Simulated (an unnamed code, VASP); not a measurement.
# BaNaLaWO6: VASP beside the unnamed code, part 2 of 2

Wanted: the spread between two codes on one cell, functional and k mesh. The cell is taken from a series of runs on this material, whose earlier steps may have relaxed, scaled, displaced or heated it; both programs get it as it stands.

VASP 6.6.1 and the unnamed code.

So far: The starting structure; VASP: single point, PBE0.

## Step 3: unnamed code: single point, PBE0

Level of this step: the unnamed code beside VASP: Kohn-Sham DFT, plane waves, PBE0 (unnamed code).

The unnamed code runs on its PAW soft_1 files.

The same cell, functional and mesh now go to the unnamed code, which takes its cutoff from its data sets.

input.yaml reads:

```yaml
crystal:
  lattice:
    - [0.0, 4.32373871, 4.32373871]
    - [4.32373871, 0.0, 4.32373871]
    - [4.32373871, 4.32373871, 0.0]
  atoms:
    - { symbol: Na, position: [0.75, 0.75, 0.75] }
    - { symbol: Ba, position: [0.25, 0.25, 0.25] }
    - { symbol: La, position: [0.0, 0.0, 0.0] }
    - { symbol: W, position: [0.5, 0.5, 0.5] }
    - { symbol: O, position: [0.7244845028, 0.2755154972, 0.2755154972] }
    - { symbol: O, position: [0.2755154972, 0.7244845028, 0.7244845028] }
    - { symbol: O, position: [0.7244845028, 0.7244845028, 0.2755154972] }
    - { symbol: O, position: [0.2755154972, 0.2755154972, 0.7244845028] }
    - { symbol: O, position: [0.2755154972, 0.7244845028, 0.2755154972] }
    - { symbol: O, position: [0.7244845028, 0.2755154972, 0.7244845028] }
kpoints:
  mp_grid: { grid: [4, 4, 4] }
  band_path:
    path:
      - [0.0, 0.0, 0.0]
      - [-0.5, -0.5, 0.0]
      - [-0.375, -0.375, 0.25]
      - [-0.375, 0.0, 0.375]
      - [0.0, 0.0, 0.5]
      - [-0.5, -0.25, 0.25]
    npoints: 1
hamiltonian:
  xc: pbe0
  pseudopotentials: { kind: paw, paw: { folder: soft_1 } }
scf:
  occupations: { method: fixed }
  n_extra_bands: 7
output:
  eigenvalues: true
```

The run is started by

```bash
dft run input.yaml --threads 2 --pin off --max-ram 92160MiB --backend cuda --events-out ev --progress --plain --runs-dir out --devices 1 --max-vram 13GiB
```

Numbers of over 12 decimals in the logs are rounded to 6 here.

What it wrote:

```text
scf.n_extra_bands = 7 over 40 filled bands (N_el = 80.0): the run solves 47 bands
GPUs: using 1 of 1 available (devices: 1).
Engine: dft, x86_64-unknown-linux-gnu
Pseudopotentials: kind: paw
Pseudopotential: Na, paw, valence charge 9, recommended cutoff 420 eV (normal), soft_1/Na.paw
Pseudopotential: Ba, paw, valence charge 10, recommended cutoff 420 eV (normal), soft_1/Ba.paw
Pseudopotential: La, paw, valence charge 11, recommended cutoff 420 eV (normal), soft_1/La.paw
Pseudopotential: W, paw, valence charge 14, recommended cutoff 420 eV (normal), soft_1/W.paw
Pseudopotential: O, paw, valence charge 6, recommended cutoff 420 eV (normal), soft_1/O.paw
Functional definition: PBE0
  parameter a = 0.25
  parameter kappa = 0.804
  parameter beta = 0.066725
  exchange = (1 - a)*pbe_x(kappa = kappa, mu = beta*pi^2/3) + a*exact_x
  correlation = pbe_c(beta = beta)
davidson cushion auto → on  (no smearing: the cushion is to keep the highest requested band from converging to the state above it; pin scf.eigensolver.cushion to override)
device memory: the entry about to start is reckoned to put 2.4 GiB on a device that reports 33.7 GiB free (of which the cap on the GPU budget leaves the run 13.0 GiB)
GPU FFT provider: cuFFT
GPU libraries: cuBLAS 13.8.2, cuFFT 12.4.0, cuSOLVER 12.3.4
Crystal: 10 atoms, lattice volume = 161.662 Å³
Basis set: ecut = 420 eV, 3143 PW (Γ)
Bands: 47, of which v1, the nominal top of the filled ones, is band 40 counted from 1 (39 counted from 0)
Symmetry: 24 space group operations
Space group: F-43m (ITA 216), of the structure as read, at distance tolerance 5.4e-5 Å
k-points: 8 of 64 (time reversal used)
Non-local potential: Na, projectors of the file, l = 0: 3, l = 1: 2, l = 2: 1
Non-local potential: Ba, projectors of the file, l = 0: 3, l = 1: 2, l = 2: 2, l = 3: 2
Non-local potential: La, projectors of the file, l = 0: 3, l = 1: 2, l = 2: 2, l = 3: 3
Non-local potential: W, projectors of the file, l = 0: 3, l = 1: 2, l = 2: 2, l = 3: 1
Non-local potential: O, projectors of the file, l = 0: 2, l = 1: 2, l = 2: 1
PAW form: soft (Blöchl's): semilocal exchange-correlation on the pseudo side does not see the compensation charge
PAW frozen core: Na, regenerated for the run's functional, and the local potential with it (the file was generated under x = pbe(κ = 0.804, μ = 0.219515), c = pbe(β = 0.066725))
PAW frozen core: Ba, regenerated for the run's functional, and the local potential with it (the file was generated under x = pbe(κ = 0.804, μ = 0.219515), c = pbe(β = 0.066725))
PAW frozen core: La, regenerated for the run's functional, and the local potential with it (the file was generated under x = pbe(κ = 0.804, μ = 0.219515), c = pbe(β = 0.066725))
PAW frozen core: W, regenerated for the run's functional, and the local potential with it (the file was generated under x = pbe(κ = 0.804, μ = 0.219515), c = pbe(β = 0.066725))
PAW frozen core: O, regenerated for the run's functional, and the local potential with it (the file was generated under x = pbe(κ = 0.804, μ = 0.219515), c = pbe(β = 0.066725))
PAW one-centre angular grid: Na, 110 points (default); XC on 64 Gauss nodes
PAW one-centre angular grid: Ba, 194 points (default); XC on 64 Gauss nodes
PAW one-centre angular grid: La, 590 points (default); XC on 64 Gauss nodes
PAW one-centre angular grid: W, 590 points (default); XC on 64 Gauss nodes
PAW one-centre angular grid: O, 110 points (default); XC on 64 Gauss nodes
Initial density: superposition of atomic densities (chi_scale 0.1, normalization cell, long waves kept (reshape's long-wave potential 0.02 eV rms))
Initial wavefunctions: pseudopotential atomic-orbital guess
GPU buffer pool allocated for 91125 grid points (all kernels)
GPU transforms: local potential and band sums: pruned to the plane-wave sphere, on 45×45×45
Functional: x = pbe(κ = 0.804, μ = 0.219515), c = pbe(β = 0.066725), warm-up for x = 0.75 pbe(κ = 0.804, μ = 0.219515) + 0.25 exact, c = pbe(β = 0.066725)
SCF iter   1: F=—  HF=-27497.141046 eV  |F-HF|=—  |Δ(HF+E_count)|=         —  Δρ=9.83e-2  dr2=4.89e1  ethr=1.00e-1  ⟨swp⟩=3.1  Hψ=1101  notcnv=0
preconditioner: auto → none  [insulator: Δε(μ)=1.137 eV  Ē_g=8.922 eV  n_scr=50 (ndim 8)  ℏωp=22.6 eV  f_vac=0.000]
SCF iter   2: F=—  HF=-27502.188303 eV  |F-HF|=—  |Δ(HF+E_count)|=    5.05e0  Δρ=1.04e-1  dr2=6.16e1  ethr=6.11e-2  ⟨swp⟩=6.4  Hψ=1208  notcnv=0  defer=4
iter 3 solved again at ethr=5.85e-3 eV; its pass at ethr=6.11e-2 eV (dr2=4.68e0 eV) is discarded
SCF iter   3: F=—  HF=-27489.422373 eV  |F-HF|=—  |Δ(HF+E_count)|=    1.28e1  Δρ=4.64e-2  dr2=4.57e0  ethr=5.85e-3  ⟨swp⟩=5.5  Hψ=1820  notcnv=0  defer=8
SCF iter   4: F=—  HF=-27488.483420 eV  |F-HF|=—  |Δ(HF+E_count)|=   9.39e-1  Δρ=2.82e-2  dr2=1.55e0  ethr=5.72e-3  ⟨swp⟩=4.9  Hψ=872  notcnv=0  defer=2
SCF iter   5: F=—  HF=-27488.456664 eV  |F-HF|=—  |Δ(HF+E_count)|=   2.68e-2  Δρ=1.34e-2  dr2=5.71e-1  ethr=1.94e-3  ⟨swp⟩=7.4  Hψ=1380  notcnv=0  defer=8
SCF iter   6: F=—  HF=-27488.360103 eV  |F-HF|=—  |Δ(HF+E_count)|=   9.66e-2  Δρ=1.17e-2  dr2=3.89e-1  ethr=7.14e-4  ⟨swp⟩=4.1  Hψ=873  notcnv=0
SCF iter   7: F=—  HF=-27488.246216 eV  |F-HF|=—  |Δ(HF+E_count)|=   1.14e-1  Δρ=2.64e-3  dr2=1.43e-2  ethr=4.86e-4  ⟨swp⟩=5.8  Hψ=1045  notcnv=0  defer=11
[...]
device memory: the entry about to start is reckoned to put 2.8 GiB on a device that reports 33.0 GiB free (of which the cap on the GPU budget leaves the run 13.0 GiB)
GPU FFT provider: cuFFT
GPU libraries: cuBLAS 13.8.2, cuFFT 12.4.0, cuSOLVER 12.3.4
Initial density: handed on by an earlier stage of this run
Initial wavefunctions: those handed on with the density
GPU buffer pool allocated for 91125 grid points (all kernels)
GPU transforms: local potential and band sums: pruned to the plane-wave sphere, on 45×45×45
Functional: x = 0.75 pbe(κ = 0.804, μ = 0.219515) + 0.25 exact, c = pbe(β = 0.066725)
Exchange kernel: α = 0.2500, full range, Wigner–Seitz truncation, v(0) = 16460.2969 eV·Å³, q-mesh 4×4×4, nearest image of the exchange supercell L = 24.46 Å, pair-density grid 24×24×24, without the augmentation charges, whose exchange is taken in its separable form by FFT convolution over the k-point mesh (sized by the pseudopotential files, 36×36×36 at the most), smooth part of the exact exchange by density-matrix convolution in up to 5.96 GiB of GPU memory as planned if the GPU has room (build and FFT work areas not counted)
Frozen-core exchange: fock
[...]
preconditioner: auto → none  [insulator: Δε(μ)=4.948 eV  Ē_g=14.981 eV  n_scr=50 (ndim 8)  ℏωp=22.6 eV  f_vac=0.054]
[...]
SCF iter   3: F=—  HF=-27493.001936 eV  |F-HF|=—  |Δ(HF+E_count)|=   3.83e-2  Δρ=3.45e-3  dr2=2.89e-2  ethr=3.74e-6  ⟨swp⟩=7.4  Hψ=1561  notcnv=0  defer=15
SCF iter   4: F=—  HF=-27492.993320 eV  |F-HF|=—  |Δ(HF+E_count)|=   8.62e-3  Δρ=3.84e-4  dr2=3.13e-4  ethr=3.74e-6  ⟨swp⟩=5.8  Hψ=1379  notcnv=0  defer=1
SCF iter   5: F=—  HF=-27492.996025 eV  |F-HF|=—  |Δ(HF+E_count)|=   2.71e-3  Δρ=8.25e-4  dr2=1.12e-3  ethr=1.33e-7  ⟨swp⟩=7.1  Hψ=1621  notcnv=0  defer=28
SCF iter   6: F=—  HF=-27492.995700 eV  |F-HF|=—  |Δ(HF+E_count)|=   3.26e-4  Δρ=2.08e-4  dr2=7.91e-5  ethr=1.33e-7  ⟨swp⟩=5.8  Hψ=1351  notcnv=0  defer=1
SCF iter   7: F=-27492.995671 eV  HF=-27492.995673 eV  |F-HF|=1.13e-6  |Δ(HF+E_count)|=   2.69e-5  Δρ=2.07e-5  dr2=4.33e-6  ethr=9.50e-8  ⟨swp⟩=5.1  Hψ=1053  notcnv=0  defer=1
SCF 2 stopped early in 7 iterations: F = -27492.995671 eV  dr2 = 4.33e-6
hybrid outer 1: dexx = +6.901e-2 eV, tail = 1.51e-4 eV
GPU FFT provider: cuFFT
GPU libraries: cuBLAS 13.8.2, cuFFT 12.4.0, cuSOLVER 12.3.4
GPU buffer pool allocated for 91125 grid points (all kernels)
GPU transforms: local potential and band sums: pruned to the plane-wave sphere, on 45×45×45
Exchange kernel: α = 0.2500, full range, Wigner–Seitz truncation, v(0) = 16460.2969 eV·Å³, q-mesh 4×4×4, nearest image of the exchange supercell L = 24.46 Å, pair-density grid 24×24×24, without the augmentation charges, whose exchange is taken in its separable form by FFT convolution over the k-point mesh (sized by the pseudopotential files, 36×36×36 at the most), smooth part of the exact exchange by density-matrix convolution in up to 5.96 GiB of GPU memory as planned if the GPU has room (build and FFT work areas not counted)
Frozen-core exchange: fock
SCF iter   1: F=—  HF=-27492.994072 eV  |F-HF|=—  |Δ(HF+E_count)|=         —  Δρ=1.36e-4  dr2=3.72e-5  ethr=9.46e-7  ⟨swp⟩=8.4  Hψ=1042  notcnv=0
preconditioner: auto → none  [insulator: Δε(μ)=4.574 eV  Ē_g=14.471 eV  n_scr=50 (ndim 8)  ℏωp=22.6 eV  f_vac=0.066]
iter 2 solved again at ethr=1.38e-9 eV; its pass at ethr=4.55e-8 eV (dr2=1.11e-6 eV) is discarded
SCF iter   2: F=—  HF=-27492.994061 eV  |F-HF|=—  |Δ(HF+E_count)|=   1.12e-5  Δρ=2.88e-5  dr2=1.55e-6  ethr=1.38e-9  ⟨swp⟩=4.8  Hψ=2158  notcnv=0
SCF iter   3: F=—  HF=-27492.994066 eV  |F-HF|=—  |Δ(HF+E_count)|=   4.49e-6  Δρ=1.89e-5  dr2=5.30e-7  ethr=1.37e-9  ⟨swp⟩=6.5  Hψ=1290  notcnv=0  defer=29
SCF iter   4: F=-27492.994065 eV  HF=-27492.994065 eV  |F-HF|=2.70e-8  |Δ(HF+E_count)|=   1.52e-7  Δρ=4.12e-6  dr2=3.92e-8  ethr=6.43e-10  ⟨swp⟩=6.6  Hψ=1137  notcnv=0  defer=6
SCF 3 converged in 4 iterations: F = -27492.994065 eV  dr2 = 3.92e-8
hybrid outer 2: dexx = +5.348e-6 eV, tail = 1.44e-7 eV, Δε = 7.86e-3 eV (about 2.93e-4 eV left of the loop's levels)
the search or the solves at the SCF's close seem to have found levels that the self-consistency loop had missed (the run counts 5). By its estimate they hold under 1e-12 electrons; where the run keeps them, the occupations were computed again with them
device memory: the entry about to start is reckoned to put 1.2 GiB on a device that reports 27.7 GiB free (of which the cap on the GPU budget leaves the run 13.0 GiB)
NSCF: frozen V_eff on 6 k-points
hybrid SCF converged: 2 outer / 11 inner (+9 warm-up), last move |dexx| = 5.35e-6 eV, tail = 1.44e-7 eV
Stability not checked: this state was not tested for a lower state beside it, because the functional holds exact exchange (a hybrid, or Hartree-Fock), whose exchange loop this test does not read (fock_operator; see scf.lower_state_search)
Free energy (F): -27492.994065 eV
Frozen-core exchange: fock
Harris-Foulkes:  -27492.994065 eV  (|F-HF|=2.70e-8)
Internal energy: -27492.994065 eV  (E = F + TS)
E sigma→0 (E₀):  -27492.994065 eV
Fermi energy:    5.950537 eV
--- Per-component energies (eV) ---
  E_band       = -747.051705
  E_kinetic    = 1885.403677
  E_local      = -5590.729080  (includes V_loc(G=0)·N_el)
  E_nonlocal   = 738.499155
  E_hartree    = 2071.834390
  E_xc         = -829.961376
  E_vxc        = -850.190607  (∫ρ·V_xc dr)
  E_exx        = -273.189957  (= α·E_x^exact, valence–valence)
  E_paw        = -20432.712702  (= ΣΔE_a)
  E_vpaw       = -527.329866  (= ΣTr[D̂ρ^β])
  E_aug_tail   = 0.004619  (compensation charges beyond the density's cutoff)
  E_ewald      = -5058.690013
  E_core_change = -3.452780  (= ΣΔE_core)
  E_smearing   = -0.000000  (= −TS)
  E_closure    = 0.000000  (closes the sum)
  Σ components = -27492.994065   (vs F -27492.994065, Δ=0.00e0)
--- Band table (eV; the first three rows and the last of 8) ---
  k-point 0: bands = [... 36 lower, 5.3446, 5.9505, 5.9505, 5.9505, 10.6791, 10.6791, 10.6791, 12.1620, ... 3 higher]
  k-point 1: bands = [... 36 lower, 5.0140, 5.7768, 5.7768, 5.8215, 11.0338, 11.1320, 11.1320, 12.8725, ... 3 higher]
  k-point 2: bands = [... 36 lower, 5.1338, 5.5848, 5.5848, 5.6473, 11.4630, 11.6055, 11.6055, 13.8054, ... 3 higher]
  k-point 7: bands = [... 36 lower, 5.2338, 5.2845, 5.5553, 5.7047, 11.3121, 11.4648, 12.1368, 14.1332, ... 3 higher]
```

The job ended after 49 s (1 × NVIDIA H100 80GB HBM3 (shared by up to 6 runs) with 2 threads of AMD EPYC 7R13 (Zen 3), shared host; peak memory 1.4 GiB).

## Step 4: Differences

Known differences besides the potentials themselves: exact exchange at q = 0 is treated differently, which shows on coarse meshes; VASP keeps PBE cores, the unnamed code makes them for the functional; fixed occupations in the unnamed code, narrow Gaussian smearing in VASP; the data sets hold 80 valence electrons in the unnamed code (on its PAW soft_1 files) and 70 in VASP; the cutoff is 420 eV in the unnamed code and 520 eV in VASP; VASP takes a coarser grid for exact exchange (PRECFOCK = Fast). Total energies have different zeros and are not compared.

The two programs side by side:

```tsv
quantity	unnamed code	VASP	difference
gap on the k mesh (eV)	4.576	4.421	+0.155
```

A gap on the mesh is an upper bound, since the band edges may lie between its points; neither run holds spin-orbit coupling, which can move the band edges of a compound of W.

## Step 5: Outcome

* difference in gap on the k mesh (single point, PBE0): 0.15 eV

The difference in gap on the k mesh is 0.15 eV (single point, PBE0), beyond the 0.08 eV picked in this series as the mark of a large difference. The data sets hold unlike numbers of valence electrons (80 in the unnamed code and 70 in VASP), so part of the differences may come from the potentials. What causes the difference of the single point, PBE0 pair stays open here. How closely two codes agree says nothing of how well the functional describes the real material.

[Lines on the potential files, build, host, timing and source positions are cut from VASP's logs without a mark.]

[Logs are printed without paths, hosts, clocks, repeated set-up lines and the standing remarks that a program may print on its own settings, such as how far it seeks lower states.]

[Hosts, paths, dates, database ids (printed as entryN), source tags and the programs' standing remarks are cut or masked in the printed files.]

[VASP runs that did not converge can be left out without a line of their own.]
